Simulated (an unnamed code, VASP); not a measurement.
# Al36Ga12N47 (V_N2) in two plane-wave programs

Aim: how closely do two programs agree when they are given the same cell, functional and k mesh? The cell is taken from a series of runs on this material, whose earlier steps may have relaxed, scaled, displaced or heated it; both programs get it as it stands.

Program: the unnamed code. Level of theory: plane waves, with VASP 6.6.1 beside it; PBEsol. Results are calculated unless marked as measured.

### 1. Starting point

The cell holds 95 atoms: 36 Al, 12 Ga and 47 N. Its edges and angles: a = 10.087 Å, b = 9.390 Å, c = 10.836 Å, α = 90.0°, β = 90.0°, γ = 90.0°. It derives from Al3GaN4 (Al3GaN4 (Pm)). Nearest the centre at fractional (0.313, 0.500, 0.420): Ga39 at 2.28 Å, Al10 at 2.29 Å, Ga41 at 2.29 Å, Al26 at 2.50 Å, N63 at 3.06 Å, N71 at 3.06 Å, N80 at 3.07 Å, N88 at 3.07 Å.

### 2. The unnamed code: single point, PBEsol

The unnamed code runs on its default PAW (the set named soft_2) files.

With cell and atoms fixed, the geometry can't cause a difference; cores, projectors, grids and the points listed under the comparison can.

input.yaml

```yaml
crystal:
  checkpoint: "../qp3.relax.run"
  host: checkpoint
basis:
  ecutwfc: 420
  xc_grid: 2
hamiltonian:
  xc: pbesol
kpoints:
  mp_grid: { grid: [2, 2, 2], shift: [0.5, 0.5, 0.5] }
scf:
  occupations: { method: fermi_dirac, width: 0.01 }
  max_iter: 60
output:
  forces: true
  eigenvalues: true
  charged_corrections: { defect_position: [0.312562, 0.5, 0.420097] }
checkpoint:
  read: "../qp3.relax.run"
  write: "../qp3.point_neutral.run"
  compress: false
  write_wavefunctions: false
  write_every: 100000
magnetization:
  spin_polarized: true
  initial_magnetization: 1
  spin_locking: { lock_magnetization: hard }
```

Run with:

```bash
$ dft run input.yaml --threads 4 --pin off --max-ram 7536MiB --backend cpu --events-out ev --progress --plain --runs-dir out
```

Numbers of over 12 decimals in the logs are rounded to 6 here.

The log of the run:

```text
checkpoint.read: neither the saved density nor the saved orbitals are used: the state is of another total charge, and does not settle where this run's electrons and spins go. The run starts from its atoms. Which states do: the manual's quickstart, A charge series.
crystal.checkpoint: the structure is that of <dir>, a `relax` run, at its step 8: its result, under pbesol at a charge of 3 e; 95 atoms read, 0 with a starting moment; this deck's charge is 0 e; no density is read with it (checkpoint.read); crystal.structure_sha256 for this input is
Engine: dft, aarch64-unknown-linux-gnu
Pseudopotentials: kind: paw
Pseudopotential: Al, paw, valence charge 3, recommended cutoff 420 eV (normal), Al.paw
Pseudopotential: Ga, paw, valence charge 13, recommended cutoff 420 eV (normal), Ga.paw
Pseudopotential: N, paw, valence charge 5, recommended cutoff 420 eV (normal), N.paw
Functional definition: PBEsol
  exchange = pbesol_x
  correlation = pbesol_c
Crystal: 95 atoms, lattice volume = 1026.364 Å³
Basis set: ecut = 420 eV, 20007 PW (Γ), exchange–correlation on 144×128×150 points (8 copies of the dense FFT grid, shifted against one another)
Bands: 345, of which v1, the nominal top of the filled ones, is band 250 counted from 1 (249 counted from 0)
Symmetry: 1 space group operations
Space group: P1 (ITA 1), of the structure as read, at distance tolerance 1.0e-4 Å
Magnetic group: BNS 1.1 (UNI 1), of the structure as read, at distance tolerance 1.0e-4 Å
k-points: 4 of 8 (time reversal used)
Non-local potential: Al, projectors of the file, l = 0: 2, l = 1: 2, l = 2: 1
Non-local potential: Ga, projectors of the file, l = 0: 2, l = 1: 2, l = 2: 3, l = 3: 1
Non-local potential: N, projectors of the file, l = 0: 2, l = 1: 2, l = 2: 1
PAW form: soft (Blöchl's): semilocal exchange-correlation on the pseudo side does not see the compensation charge
PAW frozen core: Al, regenerated for the run's functional, and the local potential with it (the file was generated under x = pbe(κ = 0.804, μ = 0.219515), c = pbe(β = 0.066725))
PAW frozen core: Ga, regenerated for the run's functional, and the local potential with it (the file was generated under x = pbe(κ = 0.804, μ = 0.219515), c = pbe(β = 0.066725))
PAW frozen core: N, regenerated for the run's functional, and the local potential with it (the file was generated under x = pbe(κ = 0.804, μ = 0.219515), c = pbe(β = 0.066725))
PAW one-centre angular grid: Al, 110 points (default); XC on 64 Gauss nodes
PAW one-centre angular grid: Ga, 590 points (default); XC on 64 Gauss nodes
PAW one-centre angular grid: N, 110 points (default); XC on 64 Gauss nodes
Initial density: superposition of atomic densities (chi_scale 0.1, normalization cell, long waves kept (reshape's long-wave potential 0.18 eV rms))
Starting moments: Σ|m| = 1 μB on 95 of 95 sites
Initial wavefunctions: pseudopotential atomic-orbital guess
Functional: x = pbesol(κ = 0.804, μ = 0.123457), c = pbesol(β = 0.046)
SCF iter   1: F=—  HF=-81754.052609 eV  |F-HF|=—  |Δ(HF+E_count)|=         —  Δρ=6.11e-2 (↑6.06e-2 ↓6.11e-2)  dr2=1.71e2  dr2_m=8.98e-3  M=1.000 μB ∫|m|=1.012 μB  β_m=0.30  ethr=3.10e-3  ⟨swp⟩=6.0  Hψ=10328  notcnv=0  defer=462
preconditioner: auto → Resta (q_TF=auto, 2.419 Å⁻¹)  ε∞=3.7  [insulator: Δε(μ)=0.591 eV  Ē_g=15.735 eV  σ=0.010 eV  W_gap=1.00  n_scr=252 (ndim 8)  ℏωp=25.9 eV  f_vac=0.000  D(μ)=0.00/eV (n_scr^D=0)  ε∞_Penn≈3.7]
spin=Collinear: Resta preconditioning applied to the charge; magnetization (m = ρ↑ − ρ↓) channel mixes plain (no charge-response kernel on spin).
SCF iter   2: F=—  HF=-81715.136719 eV  |F-HF|=—  |Δ(HF+E_count)|=    3.89e1  Δρ=3.20e-2 (↑3.14e-2 ↓3.20e-2)  dr2=4.47e1  dr2_m=4.49e-3  M=1.000 μB ∫|m|=1.012 μB  β_m=0.44  ethr=3.10e-3  ⟨swp⟩=2.0  Hψ=5186  notcnv=0  defer=726
SCF iter   3: F=—  HF=-81702.015891 eV  |F-HF|=—  |Δ(HF+E_count)|=    1.31e1  Δρ=1.25e-2 (↑1.23e-2 ↓1.25e-2)  dr2=3.86e0  dr2_m=1.02e-3  M=1.000 μB ∫|m|=1.027 μB  β_m=0.69  ethr=3.10e-3  ⟨swp⟩=4.0  Hψ=5172  notcnv=0  defer=708
SCF iter   4: F=—  HF=-81701.022055 eV  |F-HF|=—  |Δ(HF+E_count)|=   9.94e-1  Δρ=1.39e-3 (↑1.30e-3 ↓1.39e-3)  dr2=5.58e-2  dr2_m=1.40e-4  M=1.000 μB ∫|m|=1.031 μB  β_m=0.83  ethr=7.75e-4  ⟨swp⟩=3.5  Hψ=4374  notcnv=0  defer=708
SCF iter   5: F=—  HF=-81701.042333 eV  |F-HF|=—  |Δ(HF+E_count)|=   2.03e-2  Δρ=8.09e-4 (↑7.97e-4 ↓8.09e-4)  dr2=1.72e-2  dr2_m=1.53e-5  M=1.000 μB ∫|m|=1.032 μB  β_m=0.75  ethr=1.12e-5  ⟨swp⟩=4.2  Hψ=4150  notcnv=0  defer=708
SCF iter   6: F=—  HF=-81701.035635 eV  |F-HF|=—  |Δ(HF+E_count)|=   6.70e-3  Δρ=1.70e-4 (↑1.70e-4 ↓1.69e-4)  dr2=1.04e-3  dr2_m=2.44e-6  M=1.000 μB ∫|m|=1.033 μB  β_m=0.70  ethr=3.46e-6  ⟨swp⟩=3.2  Hψ=4112  notcnv=0  defer=708
[...]
k-point 2 ↑: bands = [... 246 lower, 7.3088, 7.3257, 10.4851, 11.7135, 12.2141, 12.3178, 12.4347, 12.4810, ... 91 higher]
  k-point 3 ↓: bands = [... 246 lower, 7.2892, 7.3244, 10.5188, 11.7898, 12.3211, 12.3748, 12.4684, 12.5514, ... 91 higher]
```

It took 6.6 min on 4 threads of Arm Neoverse V1, shared host; peak memory 6.5 GiB.

### 3. VASP: single point, PBEsol

The same cell, functional, mesh and smearing now go to VASP, with its own data sets.

Lines of VASP's logs that name or quote its potential files are left out.

INCAR

```
SYSTEM = Al36Ga12N47
PREC = Accurate
ENCUT = 520
EDIFF = 1E-06
NELM = 200
ISMEAR = -1
SIGMA = 0.01
LREAL = Auto
ALGO = Normal
GGA = PS
NBANDS = 320
ISPIN = 2
MAGMOM = 0 0 0 0 0 0 0 0 0 0 0 0 0 0 0 0 0 0 0 0 0 0 0 0 0 0 0 0 0 0 0 0 0 0 0 0 0 0 0.01 0 0.01 0 0 0 0 0 0 0 0.01 0.01 0.01 0.01 0.01 0 0 0.01 0 0 0.01 0.01 0.01 0.01 0.01 0 0.01 0.01 0.01 0.01 0 0 0.01 0.01 0 0.01 0.01 0.01 0.01 0.01 0.01 0.01 0.01 0.02 0.01 0.01 0 0.01 0.01 0.01 0 0.01 0.01 0.01 0.01 0.01 0.01
LORBIT = 11
LWAVE = .FALSE.
LCHARG = .FALSE.
ISIF = 2
ISYM = 0
NUPDOWN = 1
LASPH = .TRUE.
GGA_COMPAT = .FALSE.
KPAR = 4
```

POSCAR

```
Al36Ga12N47
1.0
   10.0869203595      0.0000000000      0.0002527838
    0.0000000000      9.3901567821      0.0000000000
   -0.0064481587      0.0000000000     10.8360190400
Al Ga N
36 12 47
Direct
    0.2498317005      0.1633998449      0.0801051465
    0.9976840389      0.1636274983      0.4202548247
[... 1 atom line left out ...]
    0.2480379298      0.1660642787      0.5853548248
[... 2 atom lines left out ...]
    0.2479703814      0.5001263451      0.0821030653
    0.9938535422      0.5001784155      0.4182342483
    0.9978173799      0.3338011040      0.1615448051
    0.2350859331      0.5000885988      0.6183464758
[... 1 atom line left out ...]
    0.9972407680      0.3290480892      0.6679818342
[... 1 atom line left out ...]
    0.9976514180      0.8366544900      0.4202456692
    0.9978027989      0.6664927900      0.1615410958
    0.2480549646      0.8341953361      0.5853429959
[... 1 atom line left out ...]
    0.9972298022      0.6712644541      0.6679646665
[... 1 atom line left out ...]
    0.5021052143      0.1666876227      0.4183805901
[... 5 atom lines left out ...]
    0.5605326185      0.5001828220      0.4171834418
    0.5021896019      0.3333712338      0.1645849545
    0.7537327582      0.5001288156      0.5914751688
[... 1 atom line left out ...]
    0.5016202781      0.3325671900      0.6666757486
[... 1 atom line left out ...]
    0.5021405201      0.8336768822      0.4184127481
    0.5021621664      0.6669136923      0.1645923160
[... 2 atom lines left out ...]
    0.5016431537      0.6677920910      0.6666570070
    0.2494772539      0.0000791590      0.3325459395
[... 1 atom line left out ...]
    0.2361675416      0.3041372097      0.3171547661
    0.2492842850      0.3310988534      0.8378300312
    0.2361741061      0.6961317357      0.3171122983
    0.2492651748      0.6691535325      0.8378041989
[... 2 atom lines left out ...]
    0.7540890808      0.3259774293      0.3289273999
[... 1 atom line left out ...]
    0.7540994258      0.6743065124      0.3289262371
[... 3 atom lines left out ...]
    0.3126864103      0.1691746545      0.4213298949
[... 2 atom lines left out ...]
    0.0606333938      0.1664973796      0.5839089829
[... 2 atom lines left out ...]
    0.0521855021      0.3344801926      0.3336949609
    0.0606969961      0.5001494241      0.0830600269
    0.3116656186      0.3339216729      0.1625672372
[... 1 atom line left out ...]
    0.0570628381      0.5001481342      0.5831700573
[... 1 atom line left out ...]
    0.3117507182      0.3330940777      0.6630158135
    0.0521855004      0.6658096095      0.3336508535
[... 1 atom line left out ...]
    0.3127637522      0.8311497819      0.4213385977
    0.3116886131      0.6662666550      0.1625579540
[... 1 atom line left out ...]
    0.0606451513      0.8338008382      0.5839037071
[... 1 atom line left out ...]
    0.3117546543      0.6671657015      0.6628998352
[... 5 atom lines left out ...]
    0.5599652121      0.1672090102      0.5835269660
[... 2 atom lines left out ...]
    0.5559332092      0.3320011948      0.3321999685
    0.5600108244      0.5001397094      0.0837924939
[... 3 atom lines left out ...]
    0.5623940957      0.5001674290      0.5859474659
[... 2 atom lines left out ...]
    0.5559229554      0.6683679200      0.3322125704
[... 4 atom lines left out ...]
    0.5599887991      0.8331633191      0.5835512166
[... 1 atom line left out ...]
    0.8109038268      0.6684042574      0.6645927339
```

KPOINTS

```
Points of the shifted mesh
8
Reciprocal
 0.2500000000  0.2500000000  0.2500000000 1
 0.2500000000  0.2500000000  0.7500000000 1
 0.2500000000  0.7500000000  0.2500000000 1
 0.2500000000  0.7500000000  0.7500000000 1
 0.7500000000  0.2500000000  0.2500000000 1
 0.7500000000  0.2500000000  0.7500000000 1
 0.7500000000  0.7500000000  0.2500000000 1
 0.7500000000  0.7500000000  0.7500000000 1
```

PAW data sets: Al, Ga_d and N (PBE family, release 64).

Run with:

```bash
$ mpirun -np 8 vasp_std
```

The log of the run:

```text
[banner, memory and clock lines left out]
running    8 mpi-ranks, on    1 nodes
[...]
|                                                                             |
|           W    W    AA    RRRRR   N    N  II  N    N   GGGG   !!!           |
|           W    W   A  A   R    R  NN   N  II  NN   N  G    G  !!!           |
|           W    W  A    A  R    R  N N  N  II  N N  N  G       !!!           |
|           W WW W  AAAAAA  RRRRR   N  N N  II  N  N N  G  GGG   !            |
|           WW  WW  A    A  R   R   N   NN  II  N   NN  G    G                |
|           W    W  A    A  R    R  N    N  II  N    N   GGGG   !!!           |
|                                                                             |
|     For optimal performance we recommend to set                             |
|       NCORE = 2 up to number-of-cores-per-socket                            |
|     NCORE specifies how many cores store one orbital (NPAR=cpu/NCORE).      |
|     This setting can greatly improve the performance of VASP for DFT.       |
[...]
|                                                                             |
|     You enforced a specific xc type in the INCAR file but a different       |
|     [... a line on the potential file left out ...]
|     I HOPE YOU KNOW WHAT YOU ARE DOING!                                     |
|                                                                             |

 LDA part: xc-table for (Slater+PW92), standard interpolation
 POSCAR, INCAR and KPOINTS ok, starting setup
[...]
entering main loop
       N       E                     dE             d eps       ncg     rms          rms(c)
DAV:   1     0.709122077054E+04    0.70912E+04   -0.18126E+05 10240   0.196E+03
DAV:   2     0.133345057729E+04   -0.57578E+04   -0.53753E+04 10448   0.578E+02
DAV:   3    -0.568982199193E+03   -0.19024E+04   -0.17565E+04 14464   0.246E+02
DAV:   4    -0.794548002309E+03   -0.22557E+03   -0.22220E+03 14448   0.911E+01
[...]
DAV:  17    -0.703441333968E+03   -0.17368E-05   -0.31728E-05  9640   0.433E-02    0.424E-03
DAV:  18    -0.703441336340E+03   -0.23725E-05   -0.26981E-05 11744   0.130E-02    0.309E-03
DAV:  19    -0.703441336211E+03    0.12944E-06   -0.11506E-06  7104   0.625E-03
   1 F= -.70344134E+03 E0= -.70344134E+03  d E =-.227566E-10  mag=     1.0000
```

Hardware: 8 MPI ranks of AMD EPYC 9R45 (Zen 5), shared host.

OUTCAR, selected parts (step 3):

```text
  FREE ENERGIE OF THE ION-ELECTRON SYSTEM (eV)
  ---------------------------------------------------
  free  energy   TOTEN  =      -703.4413362106 eV

  energy  without entropy=     -703.4413362106  energy(sigma->0) =     -703.44133621

 magnetization (x)
# of ion       s       p       d       tot
------------------------------------------
    1        0.001   0.000   0.000   0.001
    2        0.001   0.000   0.000   0.001
    3        0.000   0.000   0.000   0.000
    4        0.002   0.000   0.000   0.002
    5        0.002   0.000   0.000   0.002
    6        0.001   0.000   0.000   0.001
    7        0.002   0.001   0.000   0.003
    8        0.006   0.001   0.000   0.007
    9        0.000   0.000   0.000   0.001
   10        0.003   0.006   0.000   0.010
   11        0.000   0.000   0.000   0.000
   12        0.000   0.000   0.000   0.000
   13        0.001   0.000   0.000   0.001
[...]
--------------------------------------------------
tot          0.325   0.173   0.006   0.504
```

The run ends at a pressure of 2.40 GPa, with forces up to 3.5 eV/Å.

### 4. Side by side

Known differences besides the potentials themselves: VASP starts from the moments at which the unnamed code ended; the cutoff is 420 eV in the unnamed code and 520 eV in VASP (PREC = Accurate, projectors in real space); the unnamed code makes its cores anew for this functional, VASP keeps those of its PBE data sets. Total energies have different zeros and are not compared.

Both answers:

```
                             quantity  unnamed  VASP  difference
total moment, fixed by the input (μB)    1.00  1.00        0.00
```

Forces on 9 of the 95 atoms, those with the largest forces and the largest differences (eV/Å; atoms numbered as in POSCAR):

```
atom         unnamed x, y, z            VASP x, y, z
Al10    0.699, 0.008, -2.865    0.703, 0.008, -2.874
Al26  -2.041, -0.001, -0.115  -2.050, -0.003, -0.116
Ga39     0.840, 2.918, 1.677     0.844, 2.911, 1.676
Ga41    0.844, -2.909, 1.690    0.848, -2.902, 1.690
 N51    0.193, -1.097, 0.247    0.180, -1.082, 0.230
 N57  -1.450, -0.787, -0.440  -1.430, -0.792, -0.444
 N64   -1.450, 0.791, -0.435   -1.431, 0.797, -0.439
 N66     0.183, 1.082, 0.242     0.170, 1.068, 0.224
 N67    0.220, 0.596, -1.448    0.208, 0.600, -1.426
```

The forces differ by 6.3 meV/Å r.m.s., which is 1.2 % of the r.m.s. force of 0.511 eV/Å (both taken over all components).

### 5. Summary of results

| Property | Result |
| --- | --- |
| r.m.s. force difference (single point, PBEsol) | 1.2 % of the r.m.s. force |

**Reading.** The r.m.s. force difference is 1.2 % of the r.m.s. force (single point, PBEsol), within the 3 % picked in this series as the mark of a large difference. How closely two codes agree says nothing of how well the functional describes the real material.

[Lines on the potential files, build, host, timing and source positions are cut from VASP's logs without a mark.]

[Logs are printed without paths, hosts, clocks, repeated set-up lines and the standing remarks that a program may print on its own settings, such as how far it seeks lower states.]

[Hosts, paths, dates, database ids (printed as entryN), source tags and the programs' standing remarks are cut or masked in the printed files.]

[VASP runs that did not converge can be left out without a line of their own.]
